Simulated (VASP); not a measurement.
# NaCrH8N2F6 (Fm-3m) in VASP: electric field gradients with PBEsol

Aim: the electric field gradients of NaCrH8N2F6 with PBEsol.

All numbers are computed with VASP 6.6.1; they aren't measurements. Logs are shortened: lines on timing, memory, paths and dates and some standing lists are left out, and cuts for length are marked.

### 1 The cell of the first run

It takes space group Fm-3m (No. 225, cubic). Conventional cell: a = 8.636 Å, b = 8.636 Å, c = 8.636 Å, α = 90.00°, β = 90.00°, γ = 90.00°. Within 2.5 Å of Cr (site symmetry m-3m) lie 6 F at 1.92 Å. Within 3.2 Å of Na (site symmetry m-3m) lie 6 F at 2.40 Å. F (site symmetry 4mm) has 1 Cr at 1.92 Å and 4 H at 2.24 Å and 1 Na at 2.40 Å within 2.5 Å. Within 1.4 Å of N (site symmetry -43m) lie 4 H at 1.04 Å. Within 1.4 Å of H (site symmetry 3m) lie 1 N at 1.04 Å.

### 2 Electric field gradients, PBEsol, collinear spin, ferromagnetic start

File INCAR:

```
SYSTEM = NaCrH8N2F6
PREC     = Accurate       ! precision mode
ENCUT    = 520            ! plane-wave cutoff, eV
EDIFF    = 1E-8           ! SCF threshold, eV
ISMEAR   = -1             ! smearing method
SIGMA    = 0.02           ! smearing width, eV
LREAL    = Auto         
LASPH    = .True.         ! aspherical terms in the spheres
NELM     = 150            ! most SCF steps
ALGO     = Normal         ! electronic algorithm
ISIF     = 2              ! what is computed and relaxed
LWAVE    = .False.        ! write WAVECAR
LCHARG   = .False.        ! write CHGCAR
ISPIN    = 2              ! spin polarisation
MAGMOM   = 2.4 0 0 0 0 0 0 0 0 0 0 0 0 0 0 0 0 0 ! initial moments
LORBIT   = 11             ! projections on sites
LMAXMIX  = 4              ! l up to which the mixer works
GGA      = PS             ! functional
LEFG     = .True.       
NBANDS   = 58             ! bands
```

File KPOINTS:

```
Automatic mesh
0
Gamma
  4 4 4
  0 0 0
```

File POSCAR:

```
NaCrH8N2F6
1.0
    0.0000000000      4.3181000000      4.3181000000
    4.3181000000      0.0000000000      4.3181000000
    4.3181000000      4.3181000000      0.0000000000
Cr Na F N H
1 1 6 2 8
Direct
    0.0000000000      0.0000000000      0.0000000000
    0.5000000000      0.5000000000      0.5000000000
    0.7776161743      0.2223838257      0.2223838257
    0.2223838257      0.7776161743      0.2223838257
    0.2223838257      0.2223838257      0.7776161743
    0.7776161743      0.7776161743      0.2223838257
    0.2223838257      0.7776161743      0.7776161743
    0.7776161743      0.2223838257      0.7776161743
    0.7500000000      0.7500000000      0.7500000000
    0.2500000000      0.2500000000      0.2500000000
    0.8192354086      0.5422937742      0.8192354086
    0.5422937742      0.8192354086      0.8192354086
    0.8192354086      0.8192354086      0.5422937742
    0.8192354086      0.8192354086      0.8192354086
    0.1807645914      0.1807645914      0.1807645914
    0.4577062258      0.1807645914      0.1807645914
    0.1807645914      0.4577062258      0.1807645914
    0.1807645914      0.1807645914      0.4577062258
```

Potentials or basis: VASP PAW PBE potentials, release 64 (Cr_pv, Na_pv, F, N, H).

Launch:

```sh
> cat potpaw_PBE.64/Cr_pv/POTCAR potpaw_PBE.64/Na_pv/POTCAR potpaw_PBE.64/F/POTCAR potpaw_PBE.64/N/POTCAR potpaw_PBE.64/H/POTCAR > POTCAR
> mpirun -np 1 vasp_std > vasp.out
```

OUTCAR:

```text
SYSTEM = NaCrH8N2F6
   PREC = Accurate
   ENCUT = 520
   EDIFF = 1E-8
   ISMEAR = -1
   LREAL = Auto
   LASPH = .True.
   NELM = 150
   ISIF = 2
   ISPIN = 2
   LORBIT = 11
   GGA = PS

 ion  position               nearest neighbor table
   1  0.000  0.000  0.000-   3 1.92   4 1.92   5 1.92   6 1.92   7 1.92   8 1.92
   2  0.500  0.500  0.500-
   3  0.778  0.222  0.222-   1 1.92
   4  0.222  0.778  0.222-   1 1.92
   5  0.222  0.222  0.778-   1 1.92
   6  0.778  0.778  0.222-   1 1.92
   7  0.222  0.778  0.778-   1 1.92
   8  0.778  0.222  0.778-   1 1.92
   9  0.750  0.750  0.750-  11 1.04  12 1.04  13 1.04  14 1.04
  10  0.250  0.250  0.250-  16 1.04  17 1.04  18 1.04  15 1.04
  11  0.819  0.542  0.819-   9 1.04
  12  0.542  0.819  0.819-   9 1.04
  13  0.819  0.819  0.542-   9 1.04
  14  0.819  0.819  0.819-   9 1.04
  15  0.181  0.181  0.181-  10 1.04
  16  0.458  0.181  0.181-  10 1.04
  17  0.181  0.458  0.181-  10 1.04
  18  0.181  0.181  0.458-  10 1.04

  LATTYP: Found a face centered cubic cell.
 ALAT       =     8.6362000000

  Lattice vectors:

 A1 = (   0.0000000000,   4.3181000000,   4.3181000000)
 A2 = (   4.3181000000,   0.0000000000,   4.3181000000)
 A3 = (   4.3181000000,   4.3181000000,   0.0000000000)

Analysis of symmetry for initial positions (statically):
=====================================================================
 Subroutine PRICEL returns:
 Original cell was already a primitive cell.

 Routine SETGRP: Setting up the symmetry group for a
 face centered cubic supercell.

 Subroutine GETGRP returns: Found 48 space group operations
 (whereof 48 operations were pure point group operations)
 out of a pool of 48 trial point group operations.

The static configuration has the point symmetry O_h .

Analysis of symmetry for dynamics (positions and initial velocities):
=====================================================================
 Subroutine PRICEL returns:
 Original cell was already a primitive cell.

 Routine SETGRP: Setting up the symmetry group for a
 face centered cubic supercell.

 Subroutine GETGRP returns: Found 48 space group operations
 (whereof 48 operations were pure point group operations)
 out of a pool of 48 trial point group operations.

The dynamic configuration has the point symmetry O_h .

Analysis of structural, dynamic, and magnetic symmetry:
=====================================================================
 Subroutine PRICEL returns:
 Original cell was already a primitive cell.

 Routine SETGRP: Setting up the symmetry group for a
 face centered cubic supercell.

 Subroutine GETGRP returns: Found 48 space group operations
 (whereof 48 operations were pure point group operations)
 out of a pool of 48 trial point group operations.

The overall configuration has the point symmetry O_h .

 Subroutine INISYM returns: Found 48 space group operations
 (whereof 48 operations are pure point group operations),
 and found     1 'primitive' translations

----------------------------------------------------------------------------------------

                                     Primitive cell

  volume of cell :     161.0305

  direct lattice vectors                    reciprocal lattice vectors
     0.000000000  4.318100000  4.318100000    -0.115791668  0.115791668  0.115791668
     4.318100000  0.000000000  4.318100000     0.115791668 -0.115791668  0.115791668
     4.318100000  4.318100000  0.000000000     0.115791668  0.115791668 -0.115791668

  length of vectors
     6.106715584  6.106715584  6.106715584     0.200557051  0.200557051  0.200557051

  position of ions in fractional coordinates (direct lattice)
     0.000000000  0.000000000  0.000000000
     0.500000000  0.500000000  0.500000000
     0.777616174  0.222383826  0.222383826
     0.222383826  0.777616174  0.222383826
     0.222383826  0.222383826  0.777616174
     0.777616174  0.777616174  0.222383826
[... 10 lines left out ...]
     0.180764591  0.457706226  0.180764591
     0.180764591  0.180764591  0.457706226

  ion indices of the primitive-cell ions
   primitive index   ion index
                 1           1
[... 95 lines left out ...]
  Thomas-Fermi vector in A             =   2.422950
   LORBIT       =     11    0 simple, 1 ext, 2 COOP (PROOUT), +10 PAW based schemes
   GGA     = PS    functional components
   LHFCALC =     F    Hartree Fock is set to
   AEXX    =    0.0000 exact exchange contribution
   IVDW    =     0    specifies the selected vdW correction
   LEPSILON=     F    determine dielectric tensor
   LRPA    =     F    only Hartree local field effects (RPA)
 spin polarized calculation
  energy-cutoff  :      520.00
  volume of cell :      161.03
 maximum number of plane-waves:      4348
 NGX is ok and might be reduce to    48
   NGX = 23   NGY = 23   NGZ = 23

 number of electron      79.0000022 magnetization       3.0000003

 Free energy of the ion-electron system (eV)
  ---------------------------------------------------
  ext. energy  EPLUGINS =         0.00000000
  ---------------------------------------------------
  free energy    TOTEN  =       -94.70459062 eV

  energy without entropy =      -94.70459062  energy(sigma->0) =      -94.70459062

 E-fermi :   1.4626     XC(G=0):  -9.0706

 val. band max:        0.8569898934   @ k =   0.5000   0.5000   0.0000
 cond. band min:       3.0817228205   @ k =   0.5000   0.5000   0.0000
 fundamental gap:      2.2247329272
 Fermi energy:         1.4625703073

 spin component 1

 k-point     1 :       0.0000    0.0000    0.0000
  band No.  band energies     occupation
      1     -43.1752      1.00000
      2     -43.1751      1.00000
      3     -43.1750      1.00000
      4     -22.1644      1.00000
      5     -21.7659      1.00000
      6     -21.7659      1.00000
[... 421 lines left out ...]
     50       9.3203      0.00000
     51       9.4742      0.00000
 Fermi energy:         1.4625703073

 spin component 2

 k-point     1 :       0.0000    0.0000    0.0000
  band No.  band energies     occupation
      1     -40.3013      1.00000
      2     -40.3013      1.00000
      3     -40.3013      1.00000
      4     -22.1110      1.00000
      5     -21.7284      1.00000
      6     -21.7284      1.00000
[... 421 lines left out ...]
     50       9.5052      0.00000
     51       9.5882      0.00000
 [bands above 51 left out]

------------------------ aborting loop because EDIFF is reached ----------------------------------------

  FORCE on cell =-STRESS in cart. coord.  units (eV):
  Direction    XX          YY          ZZ          XY          YZ          ZX
  --------------------------------------------------------------------------------------
  -------------------------------------------------------------------------------------
  Total       -2.4751696     -2.4751696     -2.4751696      0.0000000      0.0000000      0.0000000
  in kB      -24.6267704    -24.6267704    -24.6267704      0.0000000      0.0000000      0.0000000
  external PRESSURE =     -24.6267704 kB  Pullay stress =       0.0000000 kB

 VOLUME and BASIS-vectors are now :
 -----------------------------------------------------------------------------
  energy-cutoff  :      520.00
  volume of cell :      161.03
      direct lattice vectors                 reciprocal lattice vectors
     0.000000000  4.318100000  4.318100000    -0.115791668  0.115791668  0.115791668
     4.318100000  0.000000000  4.318100000     0.115791668 -0.115791668  0.115791668
     4.318100000  4.318100000  0.000000000     0.115791668  0.115791668 -0.115791668

 POSITION                                       TOTAL-FORCE (eV/Angst)
 -----------------------------------------------------------------------------------
      0.00000      0.00000      0.00000        -0.000000      0.000000     -0.000000
      4.31810      4.31810      4.31810        -0.000000      0.000000     -0.000000
      1.92055      4.31810      4.31810        -0.086659      0.000000     -0.000000
      4.31810      1.92055      4.31810        -0.000000     -0.086659     -0.000000
      4.31810      4.31810      1.92055        -0.000000      0.000000     -0.086659
      4.31810      4.31810      6.71565        -0.000000      0.000000      0.086659
[... 10 lines left out ...]
      2.75698      1.56112      2.75698         0.009676     -0.009676      0.009676
      2.75698      2.75698      1.56112         0.009676      0.009676     -0.009676
 -----------------------------------------------------------------------------------
    total drift:                               -0.000000     -0.000000      0.000000

  FREE ENERGIE OF THE ION-ELECTRON SYSTEM (eV)
  ---------------------------------------------------
  free  energy   TOTEN  =       -94.7045906208 eV

  energy  without entropy=      -94.7045906208  energy(sigma->0) =      -94.70459062

 Electric field gradients (V/A^2)
---------------------------------------------------------------------
 ion       V_xx      V_yy      V_zz      V_xy      V_xz      V_yz
---------------------------------------------------------------------
   1       0.000     0.000    -0.000    -0.003    -0.003    -0.003
   2       0.000    -0.000     0.000     0.004     0.004     0.004
   3      81.662   -40.831   -40.831    -0.000    -0.000    -0.000
   4     -40.831    81.662   -40.831    -0.000    -0.000    -0.000
   5     -40.831   -40.831    81.662    -0.000    -0.000    -0.000
   6     -40.831   -40.831    81.662    -0.000    -0.000    -0.000
[... 10 lines left out ...]
  17       0.000    -0.001     0.000   -15.031    15.032   -15.031
  18       0.000     0.000    -0.001    15.032   -15.031   -15.031
---------------------------------------------------------------------

 Electric field gradients after diagonalization (V/A^2)
 (convention: |V_zz| > |V_xx| > |V_yy|)
----------------------------------------------------------------------
 ion       V_xx      V_yy      V_zz     asymmetry (V_yy - V_xx)/ V_zz
----------------------------------------------------------------------
   1       0.003     0.003    -0.007       0.000
   2      -0.004    -0.004     0.008       0.000
   3     -40.831   -40.830    81.662       0.000
   4     -40.831   -40.830    81.662       0.000
   5     -40.831   -40.830    81.662       0.000
   6     -40.831   -40.830    81.662       0.000
[... 10 lines left out ...]
  17     -15.032   -15.031    30.063       0.000
  18     -15.032   -15.031    30.063       0.000
----------------------------------------------------------------------

           NMR quadrupolar parameters

 Cq : quadrupolar parameter    Cq=e*Q*V_zz/h
 eta: asymmetry parameters     (V_yy - V_xx)/ V_zz
 Q  : nuclear electric quadrupole moment in mb (millibarn)
----------------------------------------------------------------------
 ion       Cq(MHz)       eta       Q (mb)
----------------------------------------------------------------------
   1      -0.000       0.000       1.000
   2       0.000       0.000       1.000
   3       0.197       0.000       1.000
   4       0.197       0.000       1.000
   5       0.197       0.000       1.000
   6       0.197       0.000       1.000
[... 10 lines left out ...]
  17       0.073       0.000       1.000
  18       0.073       0.000       1.000
----------------------------------------------------------------------

 total charge

# of ion       s       p       d       tot
------------------------------------------
    1        0.279   6.346   4.048  10.674
    2        0.030   5.976   0.000   6.006
    3        1.732   4.343   0.000   6.076
    4        1.732   4.343   0.000   6.076
    5        1.732   4.343   0.000   6.076
    6        1.732   4.343   0.000   6.076
[... 10 lines left out ...]
   17        0.593   0.081   0.000   0.674
   18        0.593   0.081   0.000   0.674
--------------------------------------------------
tot         17.893  44.716   4.048  66.657

 magnetization (x)

# of ion       s       p       d       tot
------------------------------------------
    1        0.013   0.022   2.745   2.780
    2       -0.001  -0.000   0.000  -0.001
    3       -0.000   0.016   0.000   0.016
    4       -0.000   0.016   0.000   0.016
    5       -0.000   0.016   0.000   0.016
    6       -0.000   0.016   0.000   0.016
[... 10 lines left out ...]
   17        0.000  -0.000   0.000  -0.000
   18        0.000  -0.000   0.000  -0.000
--------------------------------------------------
tot          0.012   0.117   2.745   2.874
```

It took 7.3 min on 1 thread of Intel Xeon Platinum 8375C at 2.90GHz (Ice Lake), shared host; peak memory 0.45 GiB.

What came out:

```yaml
Free_energy: -94.7046 eV
Pressure: -2.5 GPa
Largest_force: 0.087 eV/Å
Band_gap_on_the_k_mesh: 2.22 eV
Net_moment: 3.00 μB per cell
Site_moments: Cr +2.78; Na -0.00; F +0.02; N -0.00; H -0.00 μB
Largest_electric_field_gradient_by_atom: Cr -0.0; Na +0.0; F +81.7; N -0.0; H +30.1 V/Å²
Valence_electrons_inside_the_program's_atomic_spheres: Cr 10.67; Na 6.01; F 6.08; N 4.07; H 0.67
```

Forces in eV/Å, atoms in the order of the input:
```
Cr   0.000  0.000  0.000
Na   0.000  0.000  0.000
F   -0.087  0.000  0.000
F    0.000 -0.087  0.000
F    0.000  0.000 -0.087
F    0.000  0.000  0.087
F    0.087  0.000  0.000
F    0.000  0.087  0.000
N    0.000  0.000  0.000
N    0.000  0.000  0.000
H   -0.010  0.010 -0.010
H    0.010 -0.010 -0.010
H   -0.010 -0.010  0.010
H    0.010  0.010  0.010
H   -0.010 -0.010 -0.010
H   -0.010  0.010  0.010
H    0.010 -0.010  0.010
H    0.010  0.010 -0.010
```

Electric field gradients, principal values (V/Å²):
| atom | least | middle | greatest (by size) |
| --- | --- | --- | --- |
| 1 Cr | 0.003 | 0.003 | -0.007 |
| 2 Na | -0.004 | -0.004 | 0.008 |
| 3 F | -40.830 | -40.831 | 81.662 |
| 4 F | -40.830 | -40.831 | 81.662 |
| 5 F | -40.830 | -40.831 | 81.662 |
| 6 F | -40.830 | -40.831 | 81.662 |
| 7 F | -40.830 | -40.831 | 81.662 |
| 8 F | -40.830 | -40.831 | 81.662 |
| 9 N | 0.002 | 0.002 | -0.003 |
| 10 N | 0.002 | 0.002 | -0.003 |
| 11 H | -15.031 | -15.032 | 30.063 |
| 12 H | -15.031 | -15.032 | 30.063 |
| 13 H | -15.031 | -15.032 | 30.063 |
| 14 H | -15.032 | -15.032 | 30.064 |
| 15 H | -15.032 | -15.032 | 30.064 |
| 16 H | -15.031 | -15.032 | 30.063 |
| 17 H | -15.031 | -15.032 | 30.063 |
| 18 H | -15.031 | -15.032 | 30.063 |

Caveat: without QUAD_EFG the Cq values of the log hold for a quadrupole moment of 1 mb, not for the nuclei; the PAW data sets were made with another functional, which shifts forces and pressure a little; a cell with one magnetic atom can't hold antiferromagnetic order, which such compounds often take. A k mesh can miss the band edges.
